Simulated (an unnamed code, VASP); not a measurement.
# B2W: VASP beside the unnamed code

One calculation is typed for both programs; each brings its own data sets. How far apart do they land? The cell is taken from a series of runs on this material, whose earlier steps may have relaxed, scaled, displaced or heated it; both programs get it as it stands.

Program: the unnamed code. Level of theory: plane waves, with VASP 6.6.1 beside it; PBE. Results are calculated unless marked as measured.

## Step 1: Starting point

The structure is hexagonal, space group P6/mmm (No. 191). The conventional cell has a = 3.012 Å, b = 3.012 Å, c = 3.382 Å, α = 90.00°, β = 90.00°, γ = 120.00°. Nearest to B lie 3 B at 1.74 Å and 6 W at 2.43 Å. Nearest to W lie 12 B at 2.43 Å. Farther neighbours are not listed.

## Step 2: unnamed code: relaxation of cell and atoms, PBE, pair 1

The unnamed code runs on its default PAW (the set named soft_2) files.

The relaxed volume is the usual yardstick between codes: in a stiff, nearly cubic crystal its relative difference is about their pressure difference at one cell divided by the bulk modulus.

The input, input.yaml:

```yaml
crystal:
  lattice:
    - [3.0119960503, 0.0, 0.0]
    - [-1.5059980252, 2.6084650957, 0.0]
    - [0.0, 0.0, 3.3816894307]
  atoms:
    - { symbol: B, position: [0.3333333333, 0.6666666667, 0.5] }
    - { symbol: B, position: [0.6666666667, 0.3333333333, 0.5] }
    - { symbol: W, position: [0.0, 0.0, 0.0] }
kpoints:
  mp_grid: { grid: [15, 15, 12] }
hamiltonian:
  xc: pbe
scf:
  occupations: { method: gaussian, width: 0.1 }
output:
  forces: true
  stress: true
  eigenvalues: true
relax:
  adjacent_minimum: "off"
  f_tol: 0.005
  max_steps: 80
  cell: { stress_tol: 0.05 }
```

The run is started by

```sh
> dft run input.yaml --threads 2 --pin off --max-ram 5120MiB --backend cpu --events-out ev --progress --plain --runs-dir out
```

Numbers of over 12 decimals in the logs are rounded to 6 here.

The program printed:

```text
Engine: dft, x86_64-unknown-linux-gnu
Pseudopotentials: kind: paw
Pseudopotential: B, paw, valence charge 3, recommended cutoff 420 eV (normal), B.paw
Pseudopotential: W, paw, valence charge 14, recommended cutoff 420 eV (normal), W.paw
Functional definition: PBE
  parameter kappa = 0.804
  parameter beta = 0.066725
  exchange = pbe_x(kappa = kappa, mu = beta*pi^2/3)
  correlation = pbe_c(beta = beta)
Crystal: 3 atoms, lattice volume = 26.569 Å³
Basis set: ecut = 420 eV, 527 PW (Γ), exchange–correlation on 48×48×48 points (8 copies of the dense FFT grid, shifted against one another)
Bands: 14, of which v1, the nominal top of the filled ones, is band 10 counted from 1 (9 counted from 0)
Symmetry: 24 space group operations
Space group: P6/mmm (ITA 191), of the structure as read, at distance tolerance 3.0e-5 Å
k-points: 189 of 2700
Non-local potential: B, projectors of the file, l = 0: 2, l = 1: 2, l = 2: 1
Non-local potential: W, projectors of the file, l = 0: 3, l = 1: 2, l = 2: 2, l = 3: 1
PAW form: soft (Blöchl's): semilocal exchange-correlation on the pseudo side does not see the compensation charge
PAW one-centre angular grid: B, 110 points (default); XC on 64 Gauss nodes
PAW one-centre angular grid: W, 590 points (default); XC on 64 Gauss nodes
Initial density: superposition of atomic densities (neutral atoms: chi_scale 0, normalization atom), corrected by the library's trained network
Initial wavefunctions: pseudopotential atomic-orbital guess
Functional: x = pbe(κ = 0.804, μ = 0.219515), c = pbe(β = 0.066725)
SCF iter   1: F=—  HF=-10696.902375 eV  |F-HF|=—  |Δ(HF+E_count)|=         —  Δρ=4.80e-3  dr2=8.32e-3  ethr=1.77e-3  ⟨swp⟩=5.0  Hψ=14093  notcnv=0
preconditioner: auto → none  [metal: Δε(μ)=0.012 eV  Ē_g=9.466 eV  σ=0.100 eV  W_gap=0.07  n_scr=8 (ndim 8)  ℏωp=25.0 eV  f_vac=0.000  D(μ)=1.44/eV (n_scr^D=20)  sad-step TF]
SCF iter   2: F=—  HF=-10696.901548 eV  |F-HF|=—  |Δ(HF+E_count)|=   8.27e-4  Δρ=2.95e-3  dr2=4.01e-3  ethr=4.16e-5  ⟨swp⟩=1.1  Hψ=4228  notcnv=0
SCF iter   3: F=—  HF=-10696.900596 eV  |F-HF|=—  |Δ(HF+E_count)|=   9.52e-4  Δρ=3.03e-4  dr2=1.25e-5  ethr=2.01e-5  ⟨swp⟩=2.4  Hψ=3862  notcnv=0
SCF iter   4: F=—  HF=-10696.900592 eV  |F-HF|=—  |Δ(HF+E_count)|=   3.44e-6  Δρ=7.97e-5  dr2=1.33e-6  ethr=6.23e-8  ⟨swp⟩=2.0  Hψ=4440  notcnv=0
iter 5 did not close the SCF: its close was put off for the readings that it lacked (scf_convergence_deferred on its scf_iter line)
SCF iter   5: F=-10696.900592 eV  HF=-10696.900592 eV  |F-HF|=4.77e-9  |Δ(HF+E_count)|=   1.53e-7  Δρ=1.13e-5  dr2=1.02e-8  ethr=6.63e-9  ⟨swp⟩=2.9  Hψ=4429  notcnv=0
SCF iter   6: F=-10696.900592 eV  HF=-10696.900592 eV  |F-HF|=7.28e-11  |Δ(HF+E_count)|=   6.86e-9  Δρ=1.55e-6  dr2=2.05e-10  ethr=5.08e-11  ⟨swp⟩=2.4  Hψ=9145  notcnv=0
SCF 1 converged in 6 iterations: F = -10696.900592 eV  dr2 = 2.05e-10
  greatest PAW one-centre occupation: 0.999 electrons in one spin orbital (limit 2), on the W atom at site 2 (counted from 0), in its partial waves of l = 0
relax step   1: F+E_penalty+E_count = -10696.90059223 eV  Δ(F+E_penalty+E_count) = +0.000e0 eV  max|allowed force component| = 2.776e-16 eV/Å  Δτ_max = 0.0000 Å  P = +0.393 GPa  Ω = 26.569 Å³  (6 SCF iters, dr2 threshold 1.00e-7 eV, accepted)
[...]
relax step   2: F+E_penalty+E_count = -10696.90117329 eV  Δ(F+E_penalty+E_count) = -5.811e-4 eV  max|allowed force component| = 2.405e-16 eV/Å  Δτ_max = 0.0000 Å  P = +0.184 GPa  Ω = 26.575 Å³  energy of the carried Pulay correction = -2.598e-5 eV  (6 SCF iters, dr2 threshold 3.00e-7 eV, accepted)
[...]
relax step   3: F+E_penalty+E_count = -10696.90129521 eV  Δ(F+E_penalty+E_count) = -1.219e-4 eV  max|allowed force component| = 1.110e-16 eV/Å  Δτ_max = 0.0000 Å  P = -0.011 GPa  Ω = 26.584 Å³  energy of the carried Pulay correction = -5.046e-5 eV  (6 SCF iters, dr2 threshold 3.00e-7 eV, accepted)
[...]
relax step   4: F+E_penalty+E_count = -10696.90135121 eV  Δ(F+E_penalty+E_count) = -5.599e-5 eV  max|allowed force component| = 9.869e-17 eV/Å  Δτ_max = 0.0000 Å  P = -0.008 GPa  Ω = 26.584 Å³  stress off target by 1.93e-2 GPa  SCF on the basis re-selected at this cell (its energy is not comparable with the rows above)  (8 SCF iters)
basis re-selected at this cell: Δ(F+E_penalty+E_count) = -5.599e-5 eV, ΔP = +0.003 GPa vs the last step (what re-selecting the basis moved, of the pressure what is left beyond the Pulay correction that the steps carried, after the strain that the cell walked since its last selection, with what the two solves' SCF thresholds leave and, on support functions, any second-order correction that the steps lacked; it is no m [...]
SCF converged after 8 iterations
Free energy (F): -10696.901351 eV
Harris-Foulkes:  -10696.901351 eV  (|F-HF|=7.28e-12)
Internal energy: -10696.894179 eV  (E = F + TS)
E sigma→0 (E₀):  -10696.897765 eV
Entropy (-TS):   -0.007172 eV (-2.391 meV/atom)
Fermi energy:    20.377396 eV
--- Per-component energies (eV) ---
  E_band       = -56.252227
  E_kinetic    = 555.660126
  E_local      = -700.414915  (includes V_loc(G=0)·N_el)
  E_nonlocal   = 22.606519
  E_hartree    = 257.764546
  E_xc         = -333.732451
  E_vxc        = -318.485296  (∫ρ·V_xc dr)
  E_paw        = -8720.187012  (= ΣΔE_a)
  E_vpaw       = -131.147702  (= ΣTr[D̂ρ^β])
  E_aug_tail   = -0.000051  (compensation charges beyond the density's cutoff)
  E_ewald      = -1778.590940
  E_smearing   = -0.007172  (= −TS)
  E_closure    = 0.000000  (closes the sum)
  Σ components = -10696.901351   (vs F -10696.901351, Δ=0.00e0)
--- Forces (eV/Å), atoms counted from 1 ---
  atom   1  B      0.00000000    -0.00000000    -0.00000000
  atom   2  B     -0.00000000     0.00000000     0.00000000
  atom   3  W      0.00000000     0.00000000     0.00000000
  max |Σ_I F_I| component: 3.70e-17 eV/Å
--- Stress (GPa, compression-positive) ---
       -0.003080       0.000000       0.000000
        0.000000      -0.003080      -0.000000
        0.000000      -0.000000      -0.019259
  P = ⅓ Tr σ = -0.0085 GPa (-0.085 kbar)
--- Band table (eV; the first three rows and the last of 189) ---
  k-point 0: bands = [... 6 lower, 15.5772, 15.5772, 15.9987, 20.8761, 20.8761, 22.7082, 22.7082, 24.6084]
  k-point 1: bands = [... 6 lower, 15.6549, 15.6549, 16.4762, 20.5244, 20.5244, 22.4805, 22.4805, 25.1380]
  k-point 2: bands = [... 6 lower, 15.8871, 15.8871, 17.2407, 19.8240, 19.8240, 21.8680, 21.8680, 25.2570]
  k-point 188: bands = [... 6 lower, 13.1291, 15.0311, 15.0311, 21.5247, 23.5414, 24.4607, 24.4607, 24.8971]
--- Relaxed structure (3 steps of the walk, 3 accepted, 1 SCFs on fresh bases) ---
  F+E_penalty+E_count = -10696.90135121 eV   max|allowed force component| = 9.869e-17 eV/Å   (the final SCF, on the basis selected at the relaxed cell)
  cell:  # Å, volume = 26.5836 Å³
    - [3.020594, 2.8949862881917495e-11, 0.0]
    - [-1.510297, 2.615911, 0.0]
    - [0.0, 0.0, 3.364331]
  atoms:
    - { symbol: B, position: [0.333333, 0.666667, 0.500000] }
    - { symbol: B, position: [0.666667, 0.333333, 0.500000] }
    - { symbol: W, position: [0, 0, 0.0] }
```

Run time: 7.7 s. Hardware: 2 threads of Intel Xeon Platinum 8488C (Sapphire Rapids), shared host; peak memory 0.44 GiB.

Reading the cycles: dr2 is the Hartree energy of the density residual (eV), the measure of convergence; HF is the Harris–Foulkes estimate of the energy, which meets the free energy F at convergence.

## Step 3: VASP: relaxation of cell and atoms, PBE, pair 1

The same cell, functional, mesh and smearing now go to VASP, with its own data sets.

Lines of VASP's logs that name or quote its potential files are left out.

The input, INCAR:

```
SYSTEM = B2W
PREC = Accurate
ENCUT = 600
EDIFF = 1E-07
NELM = 120
ISMEAR = 0
SIGMA = 0.1
LREAL = .FALSE.
ALGO = Normal
GGA = PE
NBANDS = 12
LASPH = .TRUE.
LORBIT = 11
LWAVE = .FALSE.
LCHARG = .FALSE.
ISIF = 3
IBRION = 2
NSW = 80
EDIFFG = -0.005
GGA_COMPAT = .FALSE.
NELMIN = 4
```

The input, POSCAR:

```
B2W
1.0
    3.0119960000      0.0000000000      0.0000000000
   -1.5059980000      2.6084650000      0.0000000000
    0.0000000000      0.0000000000      3.3816890000
B W
2 1
Direct
    0.3333333972      0.6666667945      0.5000001479
    0.6666666028      0.3333332055      0.5000001479
    0.0000000000      0.0000000000      0.0000000000
```

The input, KPOINTS:

```
Automatic mesh
0
Gamma
15 15 12
0 0 0
```

PAW data sets: B and W (PBE family, release 64).

The run is started by

```sh
> mpirun -np 1 vasp_std
```

The program printed:

```text
[banner, memory and clock lines left out]
running    1 mpi-ranks, on    1 nodes
 distrk:  each k-point on    1 cores,    1 groups
 distr:  one band on    1 cores,    1 groups

 POSCAR found type information on POSCAR B W
 POSCAR found :  2 types and       3 ions
 LDA part: xc-table for (Slater+PW92), standard interpolation
 POSCAR, INCAR and KPOINTS ok, starting setup
 FFT: planning ... GRIDC
 FFT: planning ... GRID_SOFT
 FFT: planning ... GRID
 WAVECAR not read
 entering main loop
       N       E                     dE             d eps       ncg     rms          rms(c)
DAV:   1     0.304821697498E+02    0.30482E+02   -0.62266E+03  4536   0.102E+03
DAV:   2    -0.278466464251E+02   -0.58329E+02   -0.54237E+02  5324   0.223E+02
DAV:   3    -0.304360456751E+02   -0.25894E+01   -0.24658E+01  6336   0.377E+01
DAV:   4    -0.304667910860E+02   -0.30745E-01   -0.30669E-01  5372   0.380E+00
DAV:   5    -0.304672106882E+02   -0.41960E-03   -0.41931E-03  6284   0.366E-01    0.299E+01
DAV:   6    -0.267250772686E+02    0.37421E+01   -0.13832E+01  6224   0.229E+01    0.899E+00
DAV:   7    -0.267046898917E+02    0.20387E-01   -0.58098E-01  4996   0.579E+00    0.656E+00
DAV:   8    -0.266844810334E+02    0.20209E-01   -0.30239E-02  5588   0.128E+00    0.133E+00
DAV:   9    -0.266815904627E+02    0.28906E-02   -0.67512E-03  5304   0.554E-01    0.326E-01
DAV:  10    -0.266815570348E+02    0.33428E-04   -0.23885E-04  5500   0.130E-01    0.359E-02
DAV:  11    -0.266815581511E+02   -0.11163E-05   -0.47970E-06  5712   0.211E-02    0.148E-02
DAV:  12    -0.266815582492E+02   -0.98069E-07   -0.92558E-07  5440   0.683E-03
   1 F= -.26681558E+02 E0= -.26677787E+02  d E =-.266816E+02
[...]
2 F= -.26682146E+02 E0= -.26678420E+02  d E =-.587469E-03
[...]
3 F= -.26682215E+02 E0= -.26678513E+02  d E =-.656828E-03
[...]
4 F= -.26682142E+02 E0= -.26678463E+02  d E =0.731790E-04
 trial-energy change:    0.000073  1 .order    0.000060   -0.000602    0.000722
 step:   0.4766(harm=  0.4926)  dis= 0.00000  next Energy=   -26.682346 (dE=-0.131E-03)
 bond charge predicted
       N       E                     dE             d eps       ncg     rms          rms(c)
DAV:   1    -0.266824389659E+02   -0.29708E-03   -0.91890E-03  4652   0.720E-01    0.151E-01
DAV:   2    -0.266823518332E+02    0.87133E-04   -0.29982E-04  6304   0.145E-01    0.344E-02
DAV:   3    -0.266823446614E+02    0.71718E-05   -0.18049E-05  5176   0.296E-02    0.206E-02
DAV:   4    -0.266823443384E+02    0.32303E-06   -0.43253E-06  5544   0.132E-02    0.287E-03
DAV:   5    -0.266823444647E+02   -0.12630E-06   -0.27472E-07  4352   0.367E-03    0.174E-03
DAV:   6    -0.266823446475E+02   -0.18286E-06   -0.44765E-08  2528   0.141E-03    0.403E-04
DAV:   7    -0.266823446394E+02    0.81509E-08   -0.51449E-09  2356   0.698E-04
   5 F= -.26682345E+02 E0= -.26678651E+02  d E =-.129562E-03
 curvature:  -0.39 expect dE=-0.220E-06 dE for cont linesearch -0.112E-06
 trial: gam=-0.00392 g(F)=  0.184E-43 g(S)=  0.564E-06 ort = 0.159E-04 (trialstep = 0.962E+00)
 search vector abs. value=  0.453E-06
 reached required accuracy - stopping structural energy minimisation
```

OUTCAR, selected parts (step 3):

```text
ion  position               nearest neighbor table
   1  0.333  0.667  0.500-   2 1.74   2 1.74   2 1.74   3 2.43   3 2.43   3 2.43   3 2.43   3 2.43
                             3 2.43
   2  0.667  0.333  0.500-   1 1.74   1 1.74   1 1.74   3 2.43   3 2.43   3 2.43   3 2.43   3 2.43
                             3 2.43
   3  0.000  0.000  0.000-   1 2.43   2 2.43   2 2.43   1 2.43   2 2.43   1 2.43   1 2.43   2 2.43
                             1 2.43   2 2.43   2 2.43   1 2.43

  LATTYP: Found a hexagonal cell.
 ALAT       =     3.0119960000
 C/A-ratio  =     1.1227402028

 Subroutine GETGRP returns: Found 24 space group operations
 (whereof 24 operations were pure point group operations)

The static configuration has the point symmetry D_6h.

 Found    189 irreducible k-points:

   k-points           NKPTS =    189   k-points in BZ     NKDIM =    189   number of bands    NBANDS=     12

   dimension x,y,z NGX =    24 NGY =   24 NGZ =   28
   dimension x,y,z NGXF=    48 NGYF=   48 NGZF=   56

   ENCUT  =  600.0 eV  44.10 Ry    6.64 a.u.   6.02  6.02  6.75*2*pi/ulx,y,z

   NELECT =      12.0000    total number of electrons

 k-points in reciprocal lattice and weights: Automatic mesh
   0.00000000  0.00000000  0.00000000       0.000
   0.06666667  0.00000000  0.00000000       0.002
   0.13333333  0.00000000  0.00000000       0.002
   0.20000000  0.00000000  0.00000000       0.002
   0.26666667  0.00000000  0.00000000       0.002
   0.33333333  0.00000000  0.00000000       0.002
   0.40000000  0.00000000  0.00000000       0.002
   0.46666667  0.00000000  0.00000000       0.002
   0.06666667  0.06666667  0.00000000       0.002
[...]
0.33333333  0.26666667  0.50000000       0.004
   0.33333333  0.33333333  0.50000000       0.001

 average (electrostatic) potential at core
       1 -23.8833       2 -23.8833       3 -36.8639

 E-fermi :   9.8276

 k-point     1 :       0.0000    0.0000    0.0000
  band No.  band energies     occupation
      1      -5.9487      2.00000
      2       4.2132      2.00000
      3       5.0231      2.00000
      4       5.0231      2.00000
      5       5.4390      2.00000
      6      10.3009      0.00000
      7      10.3009      0.00000
      8      12.1608      0.00000
      9      12.1608      0.00000
     10      14.1252      0.00000
    ...

 k-point     2 :       0.0667    0.0000    0.0000
  band No.  band energies     occupation
      1      -5.8525      2.00000
      2       4.3041      2.00000
      3       4.7832      2.00000
      4       5.0568      2.00000
      5       5.2915      2.00000
      6      10.2489      0.00000
      7      10.5248      0.00000
      8      11.6494      0.00000
      9      11.7847      0.00000
     10      14.3541      0.00000
    ...

 k-point     3 :       0.1333    0.0000    0.0000
  band No.  band energies     occupation
      1      -5.5688      2.00000
      2       4.1411      2.00000
      3       4.5546      2.00000
      4       4.9333      2.00000
      5       5.1372      2.00000
      6      10.1056      0.00008
      7      10.7343      0.00000
      8      11.0673      0.00000
      9      11.2524      0.00000
     10      14.6044      0.00000
    ...

  Total        0.0016621      0.0016621     -0.0054365      0.0000000      0.0000000      0.0000000
  in kB        0.1003724      0.1003724     -0.3282970      0.0000000      0.0000000      0.0000000
  external PRESSURE =      -0.0425174 kB  Pullay stress =       0.0000000 kB

  energy-cutoff  :      600.00
  volume of cell :       26.53
      direct lattice vectors                 reciprocal lattice vectors
     3.018748957 -0.000000000  0.000000000     0.331263054  0.191254817 -0.000000000
    -1.509374478  2.614313232 -0.000000000     0.000000000  0.382509635 -0.000000000
     0.000000000  0.000000000  3.361841228     0.000000000  0.000000000  0.297456046

 POSITION                                       TOTAL-FORCE (eV/Angst)
 -----------------------------------------------------------------------------------
     -0.00000      1.74288      1.68092        -0.000000      0.000000      0.000000
      1.50937      0.87144      1.68092        -0.000000     -0.000000      0.000000
     -0.00000      0.00000     -0.00000         0.000000      0.000000      0.000000
 -----------------------------------------------------------------------------------
    total drift:                                0.000000      0.000000     -0.000102

  FREE ENERGIE OF THE ION-ELECTRON SYSTEM (eV)
  ---------------------------------------------------
  free  energy   TOTEN  =       -26.6823446394 eV

  energy  without entropy=      -26.6749565400  energy(sigma->0) =      -26.67865059

 reached required accuracy - stopping structural energy minimisation

 total charge
# of ion       s       p       d       tot
------------------------------------------
    1        0.665   1.345   0.000   2.010
    2        0.665   1.345   0.000   2.010
    3        0.509   0.668   4.403   5.580
--------------------------------------------------
tot          1.839   3.358   4.403   9.600

[... 3 further parts left out ...]
```

The data set W keeps the semicore shell frozen, which is cheaper and a little less accurate. The run keeps the 24 symmetry operations of its start, so it cannot find a distortion of lower symmetry.

## Step 4: Comparison

Known differences besides the potentials themselves: the data sets hold 20 valence electrons in the unnamed code (on its default PAW (the set named soft_2) files) and 12 in VASP; the cutoff is 420 eV in the unnamed code and 600 eV in VASP; the unnamed code adds a Pulay correction to the stress that steers its cell, VASP none. Total energies have different zeros and are not compared.

The two programs side by side:

| quantity | unnamed code | VASP | difference |
| --- | --- | --- | --- |
| volume (Å³) | 26.58 | 26.53 | +0.20 % |
| edge a after relaxation, in the typed setting (Å) | 3.021 | 3.019 | +0.06 % |
| edge c after relaxation, in the typed setting (Å) | 3.364 | 3.362 | +0.07 % |

[end of part 1 of 2]

[Lines on the potential files, build, host, timing and source positions are cut from VASP's logs without a mark.]

[Logs are printed without paths, hosts, clocks, repeated set-up lines and the standing remarks that a program may print on its own settings, such as how far it seeks lower states.]

[Hosts, paths, dates, database ids (printed as entryN), source tags and the programs' standing remarks are cut or masked in the printed files.]

[VASP runs that did not converge can be left out without a line of their own.]
